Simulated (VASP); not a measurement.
# CaMg3 (Pm-3m) in VASP: notebook

Runs on CaMg3. Level: r2SCAN. Tasks: single point.

Everything below comes from runs of VASP 6.6.1. Logs are shortened: lines on timing, memory, paths and dates and some standing lists are left out, and cuts for length are marked.

## (1) The cell of the first run

Symmetry: Pm-3m, No. 221, cubic system. The conventional cell has a = 4.722 Å, b = 4.722 Å, c = 4.722 Å, α = 90.00°, β = 90.00°, γ = 90.00°. Ca (site symmetry m-3m) has 12 Mg at 3.34 Å within 4.4 Å. Mg (site symmetry 4/mmm) has 4 Ca at 3.34 Å and 8 Mg at 3.34 Å within 4.4 Å.

## (2) Single point, r2SCAN

File POSCAR:

```
CaMg3
1.0
    4.7220403541      0.0000000000      0.0000000000
    0.0000000000      4.7220403541      0.0000000000
    0.0000000000      0.0000000000      4.7220403541
Ca Mg
1 3
Direct
    0.0000000000      0.0000000000      0.0000000000
    0.5000000000      0.5000000000      0.0000000000
    0.5000000000      0.0000000000      0.5000000000
    0.0000000000      0.5000000000      0.5000000000
```

File INCAR.step1:

```
PREC = Accurate ; ENCUT = 520
ISMEAR = 1 ; SIGMA = 0.1
LREAL = False ; LASPH = True
NELM = 60 ; NBANDS = 16
GGA = PE ; ALGO = Normal
EDIFF = 1E-4 ; LWAVE = True
LCHARG = False
```

File INCAR.step2:

```
PREC = Accurate ; ENCUT = 520
EDIFF = 1E-6 ; ISMEAR = 1
SIGMA = 0.1 ; LREAL = False
LASPH = True ; NELM = 60
ALGO = Normal ; ISIF = 2
LWAVE = False ; LCHARG = False
METAGGA = R2SCAN ; LMIXTAU = True
NBANDS = 16 ; ISTART = 1
```

File KPOINTS:

```
Automatic mesh
0
Gamma
  5 5 5
```

Potentials or basis: VASP PAW PBE potentials, release 64 (Ca_sv, Mg).

Command:

```bash
$ cat potpaw_PBE.64/Ca_sv/POTCAR potpaw_PBE.64/Mg/POTCAR > POTCAR
$ cp INCAR.step1 INCAR
$ mpirun -np 1 vasp_std > vasp.out
$ cp INCAR.step2 INCAR
$ mpirun -np 1 vasp_std > vasp.out
```

OUTCAR:

```text
PREC = Accurate
   ENCUT = 520
   EDIFF = 1E-6
   ISMEAR = 1
   LREAL = False
   LASPH = True
   NELM = 60
   ISIF = 2
   METAGGA = R2SCAN
   ISTART = 1

 ion  position               nearest neighbor table
   1  0.000  0.000  0.000-   2 3.34   3 3.34   4 3.34   3 3.34   4 3.34   2 3.34   4 3.34   4 3.34
                             2 3.34   3 3.34   3 3.34   2 3.34
   2  0.500  0.500  0.000-   1 3.34   3 3.34   4 3.34   3 3.34   4 3.34   1 3.34   3 3.34   3 3.34
                             1 3.34   4 3.34   4 3.34   1 3.34
   3  0.500  0.000  0.500-   1 3.34   2 3.34   4 3.34   1 3.34   2 3.34   2 3.34   4 3.34   2 3.34
                             1 3.34   4 3.34   1 3.34   4 3.34
   4  0.000  0.500  0.500-   1 3.34   2 3.34   3 3.34   1 3.34   2 3.34   1 3.34   3 3.34   1 3.34
                             2 3.34   3 3.34   2 3.34   3 3.34

  LATTYP: Found a simple cubic cell.
 ALAT       =     4.7220403541

  Lattice vectors:

 A1 = (   4.7220403541,   0.0000000000,   0.0000000000)
 A2 = (   0.0000000000,   4.7220403541,   0.0000000000)
 A3 = (   0.0000000000,   0.0000000000,   4.7220403541)

Analysis of symmetry for initial positions (statically):
=====================================================================
 Subroutine PRICEL returns:
 Original cell was already a primitive cell.

 Routine SETGRP: Setting up the symmetry group for a
 simple cubic supercell.

 Subroutine GETGRP returns: Found 48 space group operations
 (whereof 48 operations were pure point group operations)
 out of a pool of 48 trial point group operations.

The static configuration has the point symmetry O_h .

Analysis of symmetry for dynamics (positions and initial velocities):
=====================================================================
 Subroutine PRICEL returns:
 Original cell was already a primitive cell.

 Routine SETGRP: Setting up the symmetry group for a
 simple cubic supercell.

 Subroutine GETGRP returns: Found 48 space group operations
 (whereof 48 operations were pure point group operations)
 out of a pool of 48 trial point group operations.

The dynamic configuration has the point symmetry O_h .

 Subroutine INISYM returns: Found 48 space group operations
 (whereof 48 operations are pure point group operations),
 and found     1 'primitive' translations

----------------------------------------------------------------------------------------

                                     Primitive cell

  volume of cell :     105.2905

  direct lattice vectors                    reciprocal lattice vectors
     4.722040354  0.000000000  0.000000000     0.211772862  0.000000000  0.000000000
     0.000000000  4.722040354  0.000000000     0.000000000  0.211772862  0.000000000
     0.000000000  0.000000000  4.722040354     0.000000000  0.000000000  0.211772862

  length of vectors
     4.722040354  4.722040354  4.722040354     0.211772862  0.211772862  0.211772862

  position of ions in fractional coordinates (direct lattice)
     0.000000000  0.000000000  0.000000000
     0.500000000  0.500000000  0.000000000
     0.500000000  0.000000000  0.500000000
     0.000000000  0.500000000  0.500000000

  ion indices of the primitive-cell ions
   primitive index   ion index
                 1           1
                 2           2
                 3           3
                 4           4

----------------------------------------------------------------------------------------

 KPOINTS: Automatic mesh

Automatic generation of k-mesh.
 Grid dimensions read from file:
 generate k-points for:    5    5    5

 Generating k-lattice:

  Cartesian coordinates                     Fractional coordinates (reciprocal lattice)
     0.042354572  0.000000000  0.000000000     0.200000000  0.000000000  0.000000000
     0.000000000  0.042354572  0.000000000     0.000000000  0.200000000  0.000000000
     0.000000000  0.000000000  0.042354572     0.000000000  0.000000000  0.200000000

  Length of vectors
     0.042354572  0.042354572  0.042354572

  Shift w.r.t. Gamma in fractional coordinates (k-lattice)
     0.000000000  0.000000000  0.000000000

 Subroutine IBZKPT returns following result:
 ===========================================

 Found     10 irreducible k-points:

 Following reciprocal coordinates:
            Coordinates               Weight
  0.000000  0.000000  0.000000      1.000000
  0.200000  0.000000  0.000000      6.000000
  0.400000  0.000000  0.000000      6.000000
  0.200000  0.200000  0.000000     12.000000
  0.400000  0.200000  0.000000     24.000000
  0.400000  0.400000  0.000000     12.000000
  0.200000  0.200000  0.200000      8.000000
  0.400000  0.200000  0.200000     24.000000
  0.400000  0.400000  0.200000     24.000000
  0.400000  0.400000  0.400000      8.000000
   k-points           NKPTS =     10   k-points in BZ     NKDIM =     10   number of bands    NBANDS=     16
   number of dos      NEDOS =    301   number of ions     NIONS =      4
   total plane-waves  NPLWV =  46656
   dimension x,y,z NGX =    36 NGY =   36 NGZ =   36
   dimension x,y,z NGXF=    72 NGYF=   72 NGZF=   72
   ions per type =               1   3
   NGX,Y,Z   is equivalent  to a cutoff of  12.67, 12.67, 12.67 a.u.
   NGXF,Y,Z  is equivalent  to a cutoff of  25.35, 25.35, 25.35 a.u.
 SYSTEM =  unknown system
   PREC   = accura    normal or accurate (medium, high low for compatibility)
   ISTART =      1    job   : 0-new  1-cont  2-samecut
   ICHARG =      0    charge: 1-file 2-atom 10-const
   ISPIN  =      1    spin polarized calculation?
   LNONCOLLINEAR =      F non collinear calculations
   LSORBIT =      F    spin-orbit coupling
   LASPH  =      T    aspherical Exc in radial PAW
   ENCUT  =  520.0 eV  38.22 Ry    6.18 a.u.   8.78  8.78  8.78*2*pi/ulx,y,z
   NELM   =     60;   NELMIN=  2; NELMDL=  0     # of ELM steps
   EDIFF  = 0.1E-05   stopping-criterion for ELM
   LREAL  =      F    real-space projection
   EDIFFG = 0.1E-04   stopping-criterion for IOM
   NSW    =      0    number of steps for IOM
   IBRION =     -1    ionic relax: 0-MD 1-quasi-New 2-CG
   NFREE  =      0    steps in history (QN), initial steepest desc. (CG)
   ISIF   =      2    stress and relaxation
   ISYM   =      2    0-nonsym 1-usesym 2-fastsym
   POTIM  = 0.5000    time-step for ionic-motion
   TEBEG  =    0.0;   TEEND  =   0.0 temperature during run
   PSTRESS=    0.0 pullay stress
   NELECT =      16.0000    total number of electrons
   NUPDOWN=      -1.0000    fix difference up-down
   EMIN   =  10.00;   EMAX   =-10.00  energy-range for DOS
   EFERMI =   0.00;   METHOD = LEGACY
   ISMEAR =     1;   SIGMA  =   0.10  broadening in eV -4-tet -1-fermi 0-gaus
   EFERMI_NEDOS =   21; number of points for ismear=-14 and -15
   IALGO  =     38    algorithm
   IMIX   =      4    mixing-type and parameters
     AMIX     =   0.40;   BMIX     =  1.00
     AMIX_MAG =   1.60;   BMIX_MAG =  1.00
  volume/ion in A,a.u.               =      26.32       177.63
  Fermi-wavevector in a.u.,A,eV,Ry     =   0.873612  1.650887 10.383932  0.763197
  Thomas-Fermi vector in A             =   1.993027
   LORBIT       =      0    0 simple, 1 ext, 2 COOP (PROOUT), +10 PAW based schemes
   METAGGA = R2SCAN    functional components
   LHFCALC =     F    Hartree Fock is set to
   AEXX    =    0.0000 exact exchange contribution
   IVDW    =     0    specifies the selected vdW correction
   LEPSILON=     F    determine dielectric tensor
   LRPA    =     F    only Hartree local field effects (RPA)
 non-spin polarized calculation
 Methfessel and Paxton  Order N= 1 SIGMA  =   0.10
  energy-cutoff  :      520.00
  volume of cell :      105.29
 maximum number of plane-waves:      2897
 NGX is ok and might be reduce to    36
   NGX = 17   NGY = 17   NGZ = 17

 number of electron      16.0000000 magnetization

 Free energy of the ion-electron system (eV)
  ---------------------------------------------------
  ext. energy  EPLUGINS =         0.00000000
  ---------------------------------------------------
  free energy    TOTEN  =       -19.52054392 eV

  energy without entropy =      -19.51657424  energy(sigma->0) =      -19.51922070

 E-fermi :   2.4929     XC(G=0):  -8.9395

 val. band max:        2.4690337306   @ k =   0.4000   0.4000   0.4000
 cond. band min:       2.5232476673   @ k =   0.4000   0.2000   0.0000
 fundamental gap:      0.0542139367
 Fermi energy:         2.4928773458

 k-point     1 :       0.0000    0.0000    0.0000
  band No.  band energies     occupation
      1     -40.4801      2.00000
      2     -20.6375      2.00000
      3     -20.6375      2.00000
      4     -20.6375      2.00000
      5      -3.9292      2.00000
      6       2.1697      2.00005
[... 8 lines left out ...]
     15       8.7256      0.00000
     16       8.7256      0.00000

 k-point     2 :       0.2000    0.0000    0.0000
  band No.  band energies     occupation
      1     -40.4800      2.00000
      2     -20.6425      2.00000
      3     -20.6371      2.00000
      4     -20.6371      2.00000
      5      -3.6294      2.00000
      6       0.5210      2.00000
[... 8 lines left out ...]
     15       7.1322      0.00000
     16       8.8095      0.00000

 k-point     3 :       0.4000    0.0000    0.0000
  band No.  band energies     occupation
      1     -40.4798      2.00000
      2     -20.6505      2.00000
      3     -20.6365      2.00000
      4     -20.6365      2.00000
      5      -2.7608      2.00000
      6      -1.2912      2.00000
[... 8 lines left out ...]
     15       6.3921      0.00000
     16       8.0481      0.00000
[... 96 lines left out ...]
 k-point     9 :       0.4000    0.4000    0.2000
  band No.  band energies     occupation
      1     -40.4793      2.00000
      2     -20.6485      2.00000
      3     -20.6483      2.00000
      4     -20.6401      2.00000
      5      -1.4256      2.00000
      6      -0.0273      2.00000
[... 8 lines left out ...]
     15       7.4401      0.00000
     16       7.8000      0.00000

 k-point    10 :       0.4000    0.4000    0.4000
  band No.  band energies     occupation
      1     -40.4791      2.00000
      2     -20.6476      2.00000
      3     -20.6474      2.00000
      4     -20.6474      2.00000
      5      -0.6658      2.00000
      6       0.5678      2.00000
[... 8 lines left out ...]
     15       7.8919      0.00000
     16       7.8919      0.00000

------------------------ aborting loop because EDIFF is reached ----------------------------------------

  FORCE on cell =-STRESS in cart. coord.  units (eV):
  Direction    XX          YY          ZZ          XY          YZ          ZX
  --------------------------------------------------------------------------------------
  -------------------------------------------------------------------------------------
  Total        0.5271007      0.5271007      0.5271007      0.0000000      0.0000000      0.0000000
  in kB        8.0207523      8.0207523      8.0207523      0.0000000      0.0000000      0.0000000
  external PRESSURE =       8.0207523 kB  Pullay stress =       0.0000000 kB

 VOLUME and BASIS-vectors are now :
 -----------------------------------------------------------------------------
  energy-cutoff  :      520.00
  volume of cell :      105.29
      direct lattice vectors                 reciprocal lattice vectors
     4.722040354  0.000000000  0.000000000     0.211772862  0.000000000  0.000000000
     0.000000000  4.722040354  0.000000000     0.000000000  0.211772862  0.000000000
     0.000000000  0.000000000  4.722040354     0.000000000  0.000000000  0.211772862

 POSITION                                       TOTAL-FORCE (eV/Angst)
 -----------------------------------------------------------------------------------
      0.00000      0.00000      0.00000         0.000000      0.000000      0.000000
      2.36102      2.36102      0.00000         0.000000      0.000000      0.000000
      2.36102      0.00000      2.36102         0.000000      0.000000      0.000000
      0.00000      2.36102      2.36102         0.000000      0.000000      0.000000
 -----------------------------------------------------------------------------------
    total drift:                                0.000000     -0.000000     -0.000000

  FREE ENERGIE OF THE ION-ELECTRON SYSTEM (eV)
  ---------------------------------------------------
  free  energy   TOTEN  =       -19.5205439221 eV

  energy  without entropy=      -19.5165742414  energy(sigma->0) =      -19.51922070
```

Run time: 1.8 min. Hardware: 1 thread of Intel Xeon 8259CL, shared host; peak memory 0.23 GiB.

What came out:

| Item | Value |
| --- | --- |
| Free energy | -19.5205 eV |
| Pressure | 0.8 GPa |
| Band gap on the k mesh | zero (bands 8 and 9 overlap by 1.13 eV) |

Caveat: the PAW data sets were made with another functional, which shifts forces and pressure a little.

## (3) Single point, r2SCAN

This run uses another cell than the first one, of 26.86 Å³/atom.

File POSCAR:

```
CaMg3
1.0
    4.7539470000      0.0000000000      0.0000000000
    0.0000000000      4.7539470000      0.0000000000
    0.0000000000      0.0000000000      4.7539470000
Ca Mg
1 3
Direct
    0.0000000000      0.0000000000      0.0000000000
    0.5000000000      0.5000000000      0.0000000000
    0.5000000000      0.0000000000      0.5000000000
    0.0000000000      0.5000000000      0.5000000000
```

File INCAR.step1:

```
PREC = Accurate
ENCUT = 520
ISMEAR = 1
SIGMA = 0.1
LREAL = F
LASPH = T
NELM = 60
NBANDS = 16
GGA = PE
ALGO = Normal
EDIFF = 1E-4
LWAVE = T
LCHARG = F
```

File INCAR.step2:

```
PREC = Accurate
ENCUT = 520
EDIFF = 1E-6
ISMEAR = 1
SIGMA = 0.1
LREAL = F
LASPH = T
NELM = 60
ALGO = Normal
ISIF = 2
LWAVE = F
LCHARG = F
METAGGA = R2SCAN
LMIXTAU = T
NBANDS = 16
ISTART = 1
```

File KPOINTS:

```
regular mesh
0
Gamma
  5 5 5
```

Potentials or basis: VASP PAW PBE potentials, release 64 (Ca_sv, Mg).

Command:

```bash
$ cat potpaw_PBE.64/Ca_sv/POTCAR potpaw_PBE.64/Mg/POTCAR > POTCAR
$ cp INCAR.step1 INCAR
$ mpirun -np 1 vasp_std > vasp.out
$ cp INCAR.step2 INCAR
$ mpirun -np 1 vasp_std > vasp.out
```

Wall time 2 min (1 thread of Intel Xeon 8259CL, shared host); peak memory 0.23 GiB.

The run converged. Its results:

```
Free energy            : -19.5271 eV
Pressure               : 0.1 GPa
Band gap on the k mesh : zero (bands 8 and 9 overlap by 1.13 eV)
```

Levels at points of the mesh, in eV from the Fermi level:
```
           k point  band 3  band 4  band 5  band 6  band 7  band 8  band 9  band 10  band 11  band 12
(0.00, 0.00, 0.00)  -23.19  -23.19   -6.36   -0.32   -0.32    0.25    0.25     0.25     2.29     2.93
```

Caveat: the PAW data sets were made with another functional, which shifts forces and pressure a little.

(Part 1 of 2 ends here.)
